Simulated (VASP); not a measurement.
# YbPb5 (P4/mmm) in VASP: single point with PBE

Aim: the single point of YbPb5 with PBE.

Everything below comes from runs of VASP 6.6.1. Logs are shortened: lines on timing, memory, paths and dates and some standing lists are left out, and cuts for length are marked.

### Step 1. The cell of the first run

Symmetry: P4/mmm, No. 123, tetragonal system. The conventional cell has a = 3.653 Å, b = 3.653 Å, c = 14.112 Å, α = 90.00°, β = 90.00°, γ = 90.00°. Yb (site symmetry 4/mmm) has 8 Pb at 3.43 Å and 4 Yb at 3.65 Å as nearest neighbours. Around Pb (site symmetry 4mm) lie 12 Pb at 3.50 to 3.65 Å. Pb (site symmetry 4mm) is surrounded by 4 Yb at 3.43 Å and 8 Pb at 3.50 to 3.65 Å. Pb (site symmetry 4/mmm) is surrounded by 12 Pb at 3.56 to 3.65 Å.

The cell was built by a generator and needn't be a form met in nature.

### Step 2. Single point, PBE (species swapped into the Hf5Pb type (P4/mmm, No. 123))

INCAR reads:

```
ALGO = Normal ; EDIFF = 1E-6
ENCUT = 520 ; GGA = PE
ISIF = 2 ; ISMEAR = 0
LASPH = True ; LCHARG = True
LELF = True ; LREAL = False
LVHAR = True ; LWAVE = False
NBANDS = 56 ; NELM = 100
PREC = Accurate ; SIGMA = 0.1
```

KPOINTS reads:

```
k-points
0
Gamma
  10 10 4
```

POSCAR reads:

```
YbPb5
1.0
    3.6528910219      0.0000000000      0.0000000000
    0.0000000000      3.6528910219      0.0000000000
    0.0000000000      0.0000000000     14.1121737235
Yb Pb
1 5
Direct
    0.5000000000      0.5000000000      0.0000000000
    0.5000000000      0.5000000000      0.3268584849
    0.5000000000      0.5000000000      0.6731415151
    0.0000000000      0.0000000000      0.1594215022
    0.0000000000      0.0000000000      0.8405784978
    0.0000000000      0.0000000000      0.5000000000
```

Potentials or basis: VASP PAW PBE potentials, release 64 (Yb, Pb_d).

Command:

```bash
cat potpaw_PBE.64/Yb/POTCAR potpaw_PBE.64/Pb_d/POTCAR > POTCAR
mpirun -np 1 vasp_std > vasp.out
```

OUTCAR:

```text
EDIFF = 1E-6
   ENCUT = 520
   GGA = PE
   ISIF = 2
   ISMEAR = 0
   LASPH = True
   LREAL = False
   NELM = 100
   PREC = Accurate

 ion  position               nearest neighbor table
   1  0.500  0.500  0.000-   4 3.43   5 3.43   4 3.43   5 3.43   4 3.43   5 3.43   4 3.43   5 3.43

   2  0.500  0.500  0.327-   4 3.50   4 3.50   4 3.50   4 3.50   6 3.56   6 3.56   6 3.56   6 3.56

   3  0.500  0.500  0.673-   5 3.50   5 3.50   5 3.50   5 3.50   6 3.56   6 3.56   6 3.56   6 3.56

   4  0.000  0.000  0.159-   1 3.43   1 3.43   1 3.43   1 3.43   2 3.50   2 3.50   2 3.50   2 3.50

   5  0.000  0.000  0.841-   1 3.43   1 3.43   1 3.43   1 3.43   3 3.50   3 3.50   3 3.50   3 3.50

   6  0.000  0.000  0.500-   2 3.56   3 3.56   2 3.56   3 3.56   2 3.56   3 3.56   2 3.56   3 3.56

  LATTYP: Found a simple tetragonal cell.
 ALAT       =     3.6528910219
 C/A-ratio  =     3.8632890056

  Lattice vectors:

 A1 = (   3.6528910219,   0.0000000000,   0.0000000000)
 A2 = (   0.0000000000,   3.6528910219,   0.0000000000)
 A3 = (   0.0000000000,   0.0000000000,  14.1121737235)

Analysis of symmetry for initial positions (statically):
=====================================================================
 Subroutine PRICEL returns:
 Original cell was already a primitive cell.

 Routine SETGRP: Setting up the symmetry group for a
 simple tetragonal supercell.

 Subroutine GETGRP returns: Found 16 space group operations
 (whereof 16 operations were pure point group operations)
 out of a pool of 16 trial point group operations.

The static configuration has the point symmetry D_4h.

Analysis of symmetry for dynamics (positions and initial velocities):
=====================================================================
 Subroutine PRICEL returns:
 Original cell was already a primitive cell.

 Routine SETGRP: Setting up the symmetry group for a
 simple tetragonal supercell.

 Subroutine GETGRP returns: Found 16 space group operations
 (whereof 16 operations were pure point group operations)
 out of a pool of 16 trial point group operations.

The dynamic configuration has the point symmetry D_4h.

 Subroutine INISYM returns: Found 16 space group operations
 (whereof 16 operations are pure point group operations),
 and found     1 'primitive' translations

----------------------------------------------------------------------------------------

                                     Primitive cell

  volume of cell :     188.3074

  direct lattice vectors                    reciprocal lattice vectors
     3.652891022  0.000000000  0.000000000     0.273755772  0.000000000  0.000000000
     0.000000000  3.652891022  0.000000000     0.000000000  0.273755772  0.000000000
     0.000000000  0.000000000 14.112173723     0.000000000  0.000000000  0.070860806

  length of vectors
     3.652891022  3.652891022 14.112173723     0.273755772  0.273755772  0.070860806

  position of ions in fractional coordinates (direct lattice)
     0.500000000  0.500000000  0.000000000
     0.500000000  0.500000000  0.326858485
     0.500000000  0.500000000  0.673141515
     0.000000000  0.000000000  0.159421502
     0.000000000  0.000000000  0.840578498
     0.000000000  0.000000000  0.500000000

  ion indices of the primitive-cell ions
   primitive index   ion index
                 1           1
                 2           2
                 3           3
                 4           4
                 5           5
                 6           6

----------------------------------------------------------------------------------------

 KPOINTS: k-points

Automatic generation of k-mesh.
 Grid dimensions read from file:
 generate k-points for:   10   10    4

 Generating k-lattice:

  Cartesian coordinates                     Fractional coordinates (reciprocal lattice)
     0.027375577  0.000000000  0.000000000     0.100000000  0.000000000  0.000000000
     0.000000000  0.027375577  0.000000000     0.000000000  0.100000000  0.000000000
     0.000000000  0.000000000  0.017715201     0.000000000  0.000000000  0.250000000

  Length of vectors
     0.027375577  0.027375577  0.017715201

  Shift w.r.t. Gamma in fractional coordinates (k-lattice)
     0.000000000  0.000000000  0.000000000

 Subroutine IBZKPT returns following result:
 ===========================================

 Found     63 irreducible k-points:

 Following reciprocal coordinates:
            Coordinates               Weight
  0.000000  0.000000  0.000000      1.000000
  0.100000  0.000000  0.000000      4.000000
  0.200000  0.000000  0.000000      4.000000
  0.300000  0.000000  0.000000      4.000000
  0.400000  0.000000  0.000000      4.000000
  0.500000  0.000000  0.000000      2.000000
[... 16 lines left out ...]
  0.100000  0.000000  0.250000      8.000000
  0.200000  0.000000  0.250000      8.000000
 [... further k-points ...]
   k-points           NKPTS =     63   k-points in BZ     NKDIM =     63   number of bands    NBANDS=     56
   number of dos      NEDOS =    301   number of ions     NIONS =      6
   total plane-waves  NPLWV =  84672
   dimension x,y,z NGX =    28 NGY =   28 NGZ =  108
   dimension x,y,z NGXF=    56 NGYF=   56 NGZF=  216
   ions per type =               1   5
   NGX,Y,Z   is equivalent  to a cutoff of  12.74, 12.74, 12.72 a.u.
   NGXF,Y,Z  is equivalent  to a cutoff of  25.49, 25.49, 25.45 a.u.
 SYSTEM =  unknown system
   PREC   = accura    normal or accurate (medium, high low for compatibility)
   ISTART =      0    job   : 0-new  1-cont  2-samecut
   ICHARG =      2    charge: 1-file 2-atom 10-const
   ISPIN  =      1    spin polarized calculation?
   LNONCOLLINEAR =      F non collinear calculations
   LSORBIT =      F    spin-orbit coupling
   LASPH  =      T    aspherical Exc in radial PAW
   ENCUT  =  520.0 eV  38.22 Ry    6.18 a.u.   6.79  6.79 26.24*2*pi/ulx,y,z
   NELM   =    100;   NELMIN=  2; NELMDL= -5     # of ELM steps
   EDIFF  = 0.1E-05   stopping-criterion for ELM
   LREAL  =      F    real-space projection
   EDIFFG = 0.1E-04   stopping-criterion for IOM
   NSW    =      0    number of steps for IOM
   IBRION =     -1    ionic relax: 0-MD 1-quasi-New 2-CG
   NFREE  =      0    steps in history (QN), initial steepest desc. (CG)
   ISIF   =      2    stress and relaxation
   ISYM   =      2    0-nonsym 1-usesym 2-fastsym
   POTIM  = 0.5000    time-step for ionic-motion
   TEBEG  =    0.0;   TEEND  =   0.0 temperature during run
   PSTRESS=    0.0 pullay stress
   NELECT =      94.0000    total number of electrons
   NUPDOWN=      -1.0000    fix difference up-down
   EMIN   =  10.00;   EMAX   =-10.00  energy-range for DOS
   EFERMI =   0.00;   METHOD = LEGACY
   ISMEAR =     0;   SIGMA  =   0.10  broadening in eV -4-tet -1-fermi 0-gaus
   EFERMI_NEDOS =   21; number of points for ismear=-14 and -15
   IALGO  =     38    algorithm
   IMIX   =      4    mixing-type and parameters
     AMIX     =   0.40;   BMIX     =  1.00
     AMIX_MAG =   1.60;   BMIX_MAG =  1.00
  volume/ion in A,a.u.               =      31.38       211.79
  Fermi-wavevector in a.u.,A,eV,Ry     =   1.298659  2.454109 22.946419  1.686514
  Thomas-Fermi vector in A             =   2.429973
   LORBIT       =      0    0 simple, 1 ext, 2 COOP (PROOUT), +10 PAW based schemes
   GGA     = PE    functional components
   LHFCALC =     F    Hartree Fock is set to
   AEXX    =    0.0000 exact exchange contribution
   IVDW    =     0    specifies the selected vdW correction
   LEPSILON=     F    determine dielectric tensor
   LRPA    =     F    only Hartree local field effects (RPA)
 non-spin polarized calculation
 Gauss-broadening in eV      SIGMA  =   0.10
  energy-cutoff  :      520.00
  volume of cell :      188.31
 maximum number of plane-waves:      5124
 NGX is ok and might be reduce to    28
   NGX = 13   NGY = 13   NGZ = 53

 number of electron      93.9999964 magnetization

 Free energy of the ion-electron system (eV)
  ---------------------------------------------------
  ext. energy  EPLUGINS =         0.00000000
  ---------------------------------------------------
  free energy    TOTEN  =       -22.03656321 eV

  energy without entropy =      -22.01906107  energy(sigma->0) =      -22.02781214

 E-fermi :   6.0903     XC(G=0): -10.0182

 val. band max:        6.0859682629   @ k =   0.5000   0.3000   0.5000
 cond. band min:       6.1037491095   @ k =   0.4000   0.1000   0.0000
 fundamental gap:      0.0177808467
 Fermi energy:         6.0902706589

 k-point     1 :       0.0000    0.0000    0.0000
  band No.  band energies     occupation
      1     -45.6490      2.00000
      2     -18.0406      2.00000
      3     -17.9271      2.00000
      4     -17.9271      2.00000
      5     -11.1275      2.00000
      6     -11.1061      2.00000
[... 48 lines left out ...]
     55       9.8161      0.00000
     56      11.2860      0.00000

 k-point     2 :       0.1000    0.0000    0.0000
  band No.  band energies     occupation
      1     -45.6483      2.00000
      2     -18.0381      2.00000
      3     -17.9482      2.00000
      4     -17.9253      2.00000
      5     -11.1147      2.00000
      6     -11.0953      2.00000
[... 48 lines left out ...]
     55      10.2520      0.00000
     56      10.6267      0.00000

 k-point     3 :       0.2000    0.0000    0.0000
  band No.  band energies     occupation
      1     -45.6466      2.00000
      2     -18.0316      2.00000
      3     -18.0030      2.00000
      4     -17.9204      2.00000
      5     -11.0880      2.00000
      6     -11.0732      2.00000
[... 1172 lines left out ...]
 k-point    23 :       0.1000    0.0000    0.2500
  band No.  band energies     occupation
      1     -45.6483      2.00000
      2     -18.0381      2.00000
      3     -17.9482      2.00000
      4     -17.9253      2.00000
      5     -11.1147      2.00000
      6     -11.0953      2.00000
[... 48 lines left out ...]
     55      10.2392      0.00000
     56      10.8342      0.00000

 k-point    24 :       0.2000    0.0000    0.2500
  band No.  band energies     occupation
      1     -45.6466      2.00000
      2     -18.0315      2.00000
      3     -18.0030      2.00000
      4     -17.9204      2.00000
      5     -11.0880      2.00000
      6     -11.0732      2.00000
[... 48 lines left out ...]
     55      10.1966      0.00000
     56      10.3572      0.00000

 [... further k-points ...]
[... 5 lines left out ...]
  --------------------------------------------------------------------------------------
  -------------------------------------------------------------------------------------
  Total        0.3288234      0.3288234      0.3305177      0.0000000      0.0000000      0.0000000
  in kB        2.7977308      2.7977308      2.8121464      0.0000000      0.0000000      0.0000000
  external PRESSURE =       2.8025360 kB  Pullay stress =       0.0000000 kB

 VOLUME and BASIS-vectors are now :
 -----------------------------------------------------------------------------
  energy-cutoff  :      520.00
  volume of cell :      188.31
      direct lattice vectors                 reciprocal lattice vectors
     3.652891022  0.000000000  0.000000000     0.273755772  0.000000000  0.000000000
     0.000000000  3.652891022  0.000000000     0.000000000  0.273755772  0.000000000
     0.000000000  0.000000000 14.112173723     0.000000000  0.000000000  0.070860806

 POSITION                                       TOTAL-FORCE (eV/Angst)
 -----------------------------------------------------------------------------------
      1.82645      1.82645      0.00000         0.000000      0.000000     -0.000000
      1.82645      1.82645      4.61268         0.000000     -0.000000      0.002867
      1.82645      1.82645      9.49949         0.000000      0.000000     -0.002867
      0.00000      0.00000      2.24978         0.000000      0.000000     -0.009239
      0.00000      0.00000     11.86239        -0.000000     -0.000000      0.009239
      0.00000      0.00000      7.05609         0.000000      0.000000     -0.000000
 -----------------------------------------------------------------------------------
    total drift:                                0.000000      0.000000     -0.000000

  FREE ENERGIE OF THE ION-ELECTRON SYSTEM (eV)
  ---------------------------------------------------
  free  energy   TOTEN  =       -22.0365632109 eV

  energy  without entropy=      -22.0190610666  energy(sigma->0) =      -22.02781214
```

Wall time 16 min (1 thread of Intel Xeon 6975P-C (Granite Rapids), shared host); peak memory 0.65 GiB.

What came out:

```yaml
Free_energy: -22.0366 eV
Pressure: 0.3 GPa
Largest_force: 0.009 eV/Å
Band_gap_on_the_k_mesh: none (metal or under the smearing width)
```

Forces in eV/Å, atoms in the order of the input:
```
Yb   0.000  0.000  0.000
Pb   0.000  0.000  0.003
Pb   0.000  0.000 -0.003
Pb   0.000  0.000 -0.009
Pb   0.000  0.000  0.009
Pb   0.000  0.000  0.000
```

Caveat: without U or exact exchange the f levels are misplaced, which can shift volumes. Spin-orbit coupling is left out, which matters for the levels of Pb, Yb.
